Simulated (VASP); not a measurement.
**GdP: single point with LDA**

The system is GdP.

```
Gd P
1.0
     0.00000    2.86994    2.86994
     2.86994    0.00000    2.86994
     2.86994    2.86994    0.00000
Gd P
1 1
Cartesian
  0.0000 0.0000 0.0000
  2.8699 2.8699 2.8699
```

```
Program                : VASP 6.6.1
Task                   : single point
Functional             : LDA
Potentials or basis    : VASP PAW PBE potentials, release 64 (Gd, P)
Cutoff                 : 600 eV
k mesh                 : 4 × 4 × 4
Occupations            : fermi-dirac, width 0.1 eV
Spin                   : collinear spin, ferromagnetic start
Starting moments       : [4.9, 0.0] μB
Dipole correction      : no
Further INCAR settings : ALGO = Normal; EDIFF = 1e-06; NBANDS = 22
```

| Quantity | Value |
| --- | --- |
| Pressure | -5.2 GPa |
| Net moment | 6.94 μB per cell |
| Site moments | Gd +6.77; P -0.05 μB |
| Valence electrons inside the program's atomic spheres | Gd 15.16; P 2.54 |

Levels at points of the mesh, in eV from the Fermi level:
Spin up:
```tsv
k point	band 12	band 13	band 14	band 15	band 16	band 17	band 18	band 19
(0.00, 0.00, 0.00)	-3.75	0.83	0.83	0.83	1.42	1.42	1.42	2.23
(0.50, 0.00, 0.00)	-3.75	-3.72	-1.94	-1.94	4.18	4.18	4.35	4.49
(0.50, 0.50, 0.00)	-3.77	-2.11	-0.51	-0.18	-0.18	3.40	4.49	5.08
```
Spin down:
```
           k point  band 5  band 6  band 7  band 8  band 9  band 10  band 11  band 12
(0.00, 0.00, 0.00)   -9.99   -0.20   -0.20   -0.20    0.91     1.13     1.13     1.13
(0.50, 0.00, 0.00)   -8.24   -3.88   -1.75   -1.75    0.89     0.96     0.96     1.07
(0.50, 0.50, 0.00)   -9.09   -1.83   -0.56   -0.56   -0.11     1.01     1.04     1.06
```

Wall time 54 s on 1 thread of Intel(R) Xeon(R) Processor (Emerald Rapids) (shared host), peak memory 0.19 GiB.

Caveat: the k points lie up to 0.47 Å⁻¹ apart; the PAW data sets were made with another functional, which shifts forces and pressure a little; spin-orbit coupling is left out, which moves the levels of the heavy elements; a cell with one magnetic atom can't hold antiferromagnetic order, which such compounds often take; semilocal functionals describe open f shells poorly, which spoils levels, moments and volumes. The state reached can hang on the start; a lower one may exist.
